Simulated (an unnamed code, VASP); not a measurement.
## CdO (Fm-3m): VASP beside the unnamed code

One calculation is typed for both programs; each brings its own data sets. How far apart do they land? The cell is taken from a series of runs on this material, whose earlier steps may have relaxed, scaled, displaced or heated it; both programs get it as it stands.

Main program and level: unnamed code; plane waves, with VASP 6.6.1 beside it; HSE06.

### 1. Starting point

The structure is cubic, space group Fm-3m (No. 225). The conventional cell has a = 4.691 Å, b = 4.691 Å, c = 4.691 Å, α = 90.00°, β = 90.00°, γ = 90.00°. Cd has 6 O at 2.35 Å nearest. O has 6 Cd at 2.35 Å nearest. Farther neighbours and most contacts between anions are not listed.

Coordinates:

```cif
data_structure
_symmetry_space_group_name_H-M 'Fm-3m'
_symmetry_Int_Tables_number 225
_cell_length_a 4.6909
_cell_length_b 4.6909
_cell_length_c 4.6909
_cell_angle_alpha 90.000
_cell_angle_beta 90.000
_cell_angle_gamma 90.000
_cell_volume 103.22
loop_
_atom_site_label
_atom_site_type_symbol
_atom_site_symmetry_multiplicity
_atom_site_Wyckoff_symbol
_atom_site_fract_x
_atom_site_fract_y
_atom_site_fract_z
_atom_site_occupancy
Cd1 Cd 4 a 0.00000 0.00000 0.00000 1
O1 O 4 b 0.50000 0.00000 0.00000 1
```

### 2. The unnamed code: single point, HSE06

The unnamed code runs on its PAW soft_1 files.

A single point takes one fixed geometry, so differences don't come from the geometry; what else differs is listed under the comparison.

File input.yaml:

```yaml
crystal:
  lattice:
    - [0.0, 2.3454722419, 2.3454722419]
    - [2.3454722419, 0.0, 2.3454722419]
    - [2.3454722419, 2.3454722419, 0.0]
  atoms:
    - { symbol: Cd, position: [0.0, 0.0, 0.0] }
    - { symbol: O, position: [0.5, 0.5, 0.5] }
basis:
  ecutwfc: 420
  xc_grid: 2
hamiltonian:
  xc: hse06
  pseudopotentials: { kind: paw, paw: { folder: soft_1 } }
kpoints:
  mp_grid: { grid: [8, 8, 8] }
scf:
  occupations: { method: fermi_dirac, width: 0.05 }
  max_iter: 150
output:
  forces: true
  stress: true
checkpoint:
  write: "../hse06.run"
  compress: false
  write_wavefunctions: false
  write_every: 100000
```

Started as:

```bash
dft run input.yaml --threads 8 --pin off --max-ram 15073MiB --backend cpu --events-out ev --progress --plain --runs-dir out
```

Numbers of over 12 decimals in the logs are rounded to 6 here.

The program printed:

```text
Warning: output.stress: scf.convergence.dr2_threshold = 1e-7 eV (the SCF's general default) is looser than the 2e-10 eV advised for a printed stress (1e-10 eV for each atom of the cell: 2). What an SCF threshold leaves in a stress goes as its square root, and in the free energy as the threshold itself, and one threshold admits the most on a small cell: [figures from the program's tests cut] Set scf.convergence.dr2_threshold to 2e-10 eV or tighter. The threshold is an SCF's pass mark: one that does not reach it within its budget of iterations ends unconverged, or closes short of it on a stop that the run arms, and scf.convergence.dr2_threshold's page says what that costs each kind of run
Warning: output.stress: scf.exx.energy_threshold = 1e-6 eV is looser than the 2e-8 eV advised for a stress under a hybrid functional (1e-8 eV for each atom of the cell: 2). Every SCF of the exchange loop can meet its threshold on dr2 while the loop round them stops early: no threshold on dr2 bounds what that leaves in the stress. Set scf.exx.energy_threshold to 2e-8 eV or tighter. The threshold is the loop's pass mark: a loop that does not reach it within its budget of cycles ends unconverged, and scf.exx.energy_threshold's page has the law
Engine: dft, x86_64-unknown-linux-gnu
Pseudopotentials: kind: paw
Pseudopotential: Cd, paw, valence charge 20, recommended cutoff 420 eV (normal), soft_1/Cd.paw
Pseudopotential: O, paw, valence charge 6, recommended cutoff 420 eV (normal), soft_1/O.paw
Functional definition: HSE06
  parameter a = 0.25
  parameter omega = 0.11/bohr
  exchange = pbe_x - a*pbe_x_sr(omega) + a*exact_x_sr(omega)
  correlation = pbe_c
Crystal: 2 atoms, lattice volume = 25.806 Å³
Basis set: ecut = 420 eV, 531 PW (Γ), exchange–correlation on 48×48×48 points (8 copies of the dense FFT grid, shifted against one another)
Bands: 17, of which v1, the nominal top of the filled ones, is band 13 counted from 1 (12 counted from 0)
Symmetry: 48 space group operations
Space group: Fm-3m (ITA 225), of the structure as read, at distance tolerance 3.0e-5 Å
k-points: 29 of 512
Non-local potential: Cd, projectors of the file, l = 0: 3, l = 1: 2, l = 2: 2, l = 3: 1
Non-local potential: O, projectors of the file, l = 0: 2, l = 1: 2, l = 2: 1
PAW form: soft (Blöchl's): semilocal exchange-correlation on the pseudo side does not see the compensation charge
PAW frozen core: Cd, regenerated for the run's functional, and the local potential with it (the file was generated under x = pbe(κ = 0.804, μ = 0.219515), c = pbe(β = 0.066725))
PAW frozen core: O, regenerated for the run's functional, and the local potential with it (the file was generated under x = pbe(κ = 0.804, μ = 0.219515), c = pbe(β = 0.066725))
PAW one-centre angular grid: Cd, 590 points (default); XC on 64 Gauss nodes
PAW one-centre angular grid: O, 110 points (default); XC on 96 Gauss nodes
Initial density: superposition of atomic densities (chi_scale 0.1, normalization cell, long waves kept (reshape's long-wave potential 0.00 eV rms))
Initial wavefunctions: pseudopotential atomic-orbital guess
Functional: x = pbe(κ = 0.804, μ = 0.219515), c = pbe(β = 0.066725), warm-up for x = pbe(κ = 0.804, μ = 0.219515) + 0.25 (exact − pbe) at short range (hse, ω = 0.207870 Å⁻¹), c = pbe(β = 0.066725); HSE06 as pw.x's `hse` composes it (authors' and Libxc's form: `xc: wpbeh`)
SCF iter   1: F=—  HF=-8821.878625 eV  |F-HF|=—  |Δ(HF+E_count)|=         —  Δρ=8.94e-2  dr2=1.50e0  ethr=1.00e-1  ⟨swp⟩=6.2  Hψ=1466  notcnv=0
preconditioner: auto → none  [insulator: Δε(μ)=0.863 eV  Ē_g=16.123 eV  σ=0.050 eV  W_gap=0.95  n_scr=14 (ndim 8)  ℏωp=31.0 eV  f_vac=0.000  D(μ)=0.08/eV (n_scr^D=0)]
iter 2 solved again at ethr=2.09e-4 eV; its pass at ethr=5.76e-3 eV (dr2=5.43e-2 eV) is discarded
SCF iter   2: F=—  HF=-8821.488309 eV  |F-HF|=—  |Δ(HF+E_count)|=   3.90e-1  Δρ=2.60e-2  dr2=5.41e-2  ethr=2.09e-4  ⟨swp⟩=2.2  Hψ=2220  notcnv=0
SCF iter   3: F=—  HF=-8821.485407 eV  |F-HF|=—  |Δ(HF+E_count)|=   2.90e-3  Δρ=1.02e-2  dr2=8.82e-3  ethr=2.08e-4  ⟨swp⟩=3.0  Hψ=1150  notcnv=0  defer=1
SCF iter   4: F=—  HF=-8821.489592 eV  |F-HF|=—  |Δ(HF+E_count)|=   4.18e-3  Δρ=4.09e-3  dr2=1.30e-3  ethr=3.39e-5  ⟨swp⟩=2.0  Hψ=874  notcnv=0
SCF iter   5: F=—  HF=-8821.490356 eV  |F-HF|=—  |Δ(HF+E_count)|=   7.64e-4  Δρ=9.62e-4  dr2=8.01e-5  ethr=5.01e-6  ⟨swp⟩=2.1  Hψ=946  notcnv=0
SCF iter   6: F=—  HF=-8821.490404 eV  |F-HF|=—  |Δ(HF+E_count)|=   4.83e-5  Δρ=1.37e-4  dr2=1.77e-6  ethr=3.08e-7  ⟨swp⟩=3.0  Hψ=1040  notcnv=0
SCF iter   7: F=—  HF=-8821.490405 eV  |F-HF|=—  |Δ(HF+E_count)|=   4.85e-7  Δρ=8.01e-6  dr2=1.12e-8  ethr=6.82e-9  ⟨swp⟩=3.0  Hψ=1182  notcnv=0
SCF iter   8: F=-8821.490405 eV  HF=-8821.490405 eV  |F-HF|=1.86e-10  |Δ(HF+E_count)|=  8.97e-10  Δρ=1.08e-6  dr2=2.45e-10  ethr=4.31e-11  ⟨swp⟩=3.0  Hψ=1149  notcnv=0
SCF 1 converged in 8 iterations: F = -8821.490405 eV  dr2 = 2.45e-10
  greatest PAW one-centre occupation: 1.000 electrons in one spin orbital (limit 2), on the Cd atom at site 0 (counted from 0), in its partial waves of l = 1
Initial density: handed on by an earlier stage of this run
Initial wavefunctions: those handed on with the density
Functional: x = pbe(κ = 0.804, μ = 0.219515) + 0.25 (exact − pbe) at short range (hse, ω = 0.207870 Å⁻¹), c = pbe(β = 0.066725); HSE06 as pw.x's `hse` composes it (authors' and Libxc's form: `xc: wpbeh`)
Exchange kernel: α = 0.2500, screened, ω = 0.2079 Å⁻¹, Wigner–Seitz truncation, v(0) = 1046.8726 eV·Å³, q-mesh 8×8×8, nearest image of the exchange supercell L = 26.54 Å, pair-density grid 15×15×15, without the augmentation charges, whose exchange is taken in its separable form by FFT convolution over the k-point mesh (sized by the pseudopotential files, 20×20×20 at the most), smooth part of the exact exchange by density-matrix convolution
Frozen-core exchange: fock
iter 1 solved again at ethr=1.26e-4 eV; its pass at ethr=1.00e-1 eV (dr2=3.27e-2 eV) is discarded
[...]
preconditioner: auto → none  [insulator: Δε(μ)=0.867 eV  Ē_g=17.983 eV  σ=0.050 eV  W_gap=1.00  n_scr=14 (ndim 8)  ℏωp=31.0 eV  f_vac=0.000  D(μ)=0.00/eV (n_scr^D=0)]
[...]
SCF iter   3: F=—  HF=-8824.946152 eV  |F-HF|=—  |Δ(HF+E_count)|=   1.04e-2  Δρ=3.42e-3  dr2=3.10e-3  ethr=1.81e-5  ⟨swp⟩=3.1  Hψ=1059  notcnv=0
SCF iter   4: F=—  HF=-8824.945327 eV  |F-HF|=—  |Δ(HF+E_count)|=   8.26e-4  Δρ=7.73e-4  dr2=1.48e-4  ethr=1.15e-5  ⟨swp⟩=2.6  Hψ=901  notcnv=0
SCF iter   5: F=—  HF=-8824.945701 eV  |F-HF|=—  |Δ(HF+E_count)|=   3.74e-4  Δρ=9.72e-4  dr2=2.38e-4  ethr=2.54e-7  ⟨swp⟩=3.6  Hψ=1130  notcnv=0
SCF iter   6: F=—  HF=-8824.945646 eV  |F-HF|=—  |Δ(HF+E_count)|=   5.53e-5  Δρ=3.00e-4  dr2=2.47e-5  ethr=2.54e-7  ⟨swp⟩=4.0  Hψ=1056  notcnv=0
SCF iter   7: F=-8824.945638 eV  HF=-8824.945638 eV  |F-HF|=7.88e-7  |Δ(HF+E_count)|=   7.09e-6  Δρ=5.29e-5  dr2=8.92e-7  ethr=9.39e-8  ⟨swp⟩=3.0  Hψ=946  notcnv=0
SCF 2 stopped early in 7 iterations: F = -8824.945638 eV  dr2 = 8.92e-7
  greatest PAW one-centre occupation: 1.001 electrons in one spin orbital (limit 2), on the Cd atom at site 0 (counted from 0), in its partial waves of l = 1
hybrid outer 1: dexx = +1.268e-2 eV, tail = 3.83e-5 eV
Exchange kernel: α = 0.2500, screened, ω = 0.2079 Å⁻¹, Wigner–Seitz truncation, v(0) = 1046.8726 eV·Å³, q-mesh 8×8×8, nearest image of the exchange supercell L = 26.54 Å, pair-density grid 15×15×15, without the augmentation charges, whose exchange is taken in its separable form by FFT convolution over the k-point mesh (sized by the pseudopotential files, 20×20×20 at the most), smooth part of the exact exchange by density-matrix convolution
Frozen-core exchange: fock
SCF iter   1: F=—  HF=-8824.945629 eV  |F-HF|=—  |Δ(HF+E_count)|=         —  Δρ=6.64e-5  dr2=4.86e-7  ethr=7.36e-7  ⟨swp⟩=3.3  Hψ=1111  notcnv=0
preconditioner: auto → none  [insulator: Δε(μ)=0.919 eV  Ē_g=17.945 eV  σ=0.050 eV  W_gap=1.00  n_scr=14 (ndim 8)  ℏωp=31.0 eV  f_vac=0.006  D(μ)=0.00/eV (n_scr^D=0)]
SCF iter   2: F=—  HF=-8824.945629 eV  |F-HF|=—  |Δ(HF+E_count)|=   1.44e-7  Δρ=3.56e-5  dr2=1.79e-7  ethr=1.62e-9  ⟨swp⟩=4.0  Hψ=1313  notcnv=0
SCF iter   3: F=—  HF=-8824.945629 eV  |F-HF|=—  |Δ(HF+E_count)|=   9.51e-9  Δρ=2.16e-5  dr2=9.71e-8  ethr=4.41e-10  ⟨swp⟩=3.2  Hψ=1138  notcnv=0
SCF iter   4: F=—  HF=-8824.945629 eV  |F-HF|=—  |Δ(HF+E_count)|=   2.34e-7  Δρ=7.68e-6  dr2=1.99e-8  ethr=1.99e-10  ⟨swp⟩=3.4  Hψ=1108  notcnv=0  defer=1
SCF iter   5: F=-8824.945629 eV  HF=-8824.945629 eV  |F-HF|=1.38e-9  |Δ(HF+E_count)|=   4.76e-9  Δρ=2.43e-6  dr2=2.05e-9  ethr=5.95e-11  ⟨swp⟩=2.9  Hψ=965  notcnv=0
SCF 3 converged in 5 iterations: F = -8824.945629 eV  dr2 = 2.05e-9
  Residual-converged pass: ⟨swp⟩=3.0  Hψ=1018  notcnv=0  max |occ|·‖R‖ = 2.4e-6 eV (tolerance 2.4e-6 eV)  dr2=1.95e-9  dr2_onsite=4.11e-10  max |Δocc| = 1.6e-15
hybrid outer 2: dexx = +3.498e-7 eV, tail = 2.50e-8 eV, Δε = 3.53e-3 eV (about 1.12e-4 eV left of the loop's levels)
hybrid SCF converged: 2 outer / 12 inner (+8 warm-up), last move |dexx| = 3.50e-7 eV, tail = 2.50e-8 eV
Stability not checked: this state was not tested for a lower state beside it, because the functional holds exact exchange (a hybrid, or Hartree-Fock), whose exchange loop this test does not read (fock_operator; see scf.lower_state_search)
Free energy (F): -8824.945629 eV
Frozen-core exchange: fock
Harris-Foulkes:  -8824.945629 eV  (|F-HF|=1.38e-9)
Internal energy: -8824.945627 eV  (E = F + TS)
E sigma→0 (E₀):  -8824.945628 eV
Entropy (-TS):   -0.000002 eV (-0.001 meV/atom)
Fermi energy:    12.274130 eV
--- Per-component energies (eV) ---
  E_band       = -418.593306
  E_kinetic    = 610.392342
  E_local      = -3047.661510  (includes V_loc(G=0)·N_el)
  E_nonlocal   = 173.575681
  E_hartree    = 1405.161838
  E_xc         = -182.410485
  E_vxc        = -227.988786  (∫ρ·V_xc dr)
  E_exx        = -107.729249  (= α·E_x^exact, valence–valence)
  E_paw        = -4206.098817  (= ΣΔE_a)
  E_vpaw       = -521.780580  (= ΣTr[D̂ρ^β])
  E_aug_tail   = 0.001177  (compensation charges beyond the density's cutoff)
  E_ewald      = -3469.547934
  E_core_change = -0.628671  (= ΣΔE_core)
  E_smearing   = -0.000002  (= −TS)
  E_closure    = 0.000002  (closes the sum)
  Σ components = -8824.945629   (vs F -8824.945629, Δ=0.00e0)
--- Forces (eV/Å), atoms counted from 1 ---
  atom   1  Cd    -0.00000000     0.00000000     0.00000000
  atom   2  O      0.00000000     0.00000000     0.00000000
  max |Σ_I F_I| component: 1.18e-29 eV/Å
--- Stress (GPa, compression-positive) ---
        1.432921       0.000000       0.000000
       -0.000000       1.432921       0.000000
       -0.000000       0.000000       1.432921
  P = ⅓ Tr σ = 1.4329 GPa (14.329 kbar)
--- Band table (eV; the first three rows and the last of 29) ---
  k-point 0: bands = [... 9 lower, 4.4581, 10.3356, 10.3356, 10.3356, 12.6622, 27.8223]
  k-point 1: bands = [... 9 lower, 4.3786, 9.3182, 10.5546, 10.5546, 13.9291, 26.3719]
  k-point 2: bands = [... 9 lower, 4.4997, 8.1903, 11.0593, 11.0593, 15.7875, 23.7130]
  k-point 28: bands = [... 9 lower, 5.0926, 8.5108, 8.5108, 9.8049, 19.6531, 22.4523]
  guard bands above this table: 2 of the run's 17 bands. The solve was not asked for them (output.publish_guard_bands: true or output.eigenvalues: true publishes all)
```

Wall time 7.5 s (8 threads of AMD EPYC 7B13 (Zen 3), shared host); peak memory 1.7 GiB.

In the SCF lines HF is the Harris–Foulkes energy and dr2 the Hartree energy of the density residual, in eV; the loop may stop once dr2 is under the threshold and the program's other checks hold. Hψ counts applications of the Hamiltonian.

The run ends at a pressure of 1.43 GPa.

(Continued in part 2 of 2.)

[Lines on the potential files, build, host, timing and source positions are cut from VASP's logs without a mark.]

[Logs are printed without paths, hosts, clocks, repeated set-up lines and the standing remarks that a program may print on its own settings, such as how far it seeks lower states.]

[Hosts, paths, dates, database ids (printed as entryN), source tags and the programs' standing remarks are cut or masked in the printed files.]

[VASP runs that did not converge can be left out without a line of their own.]
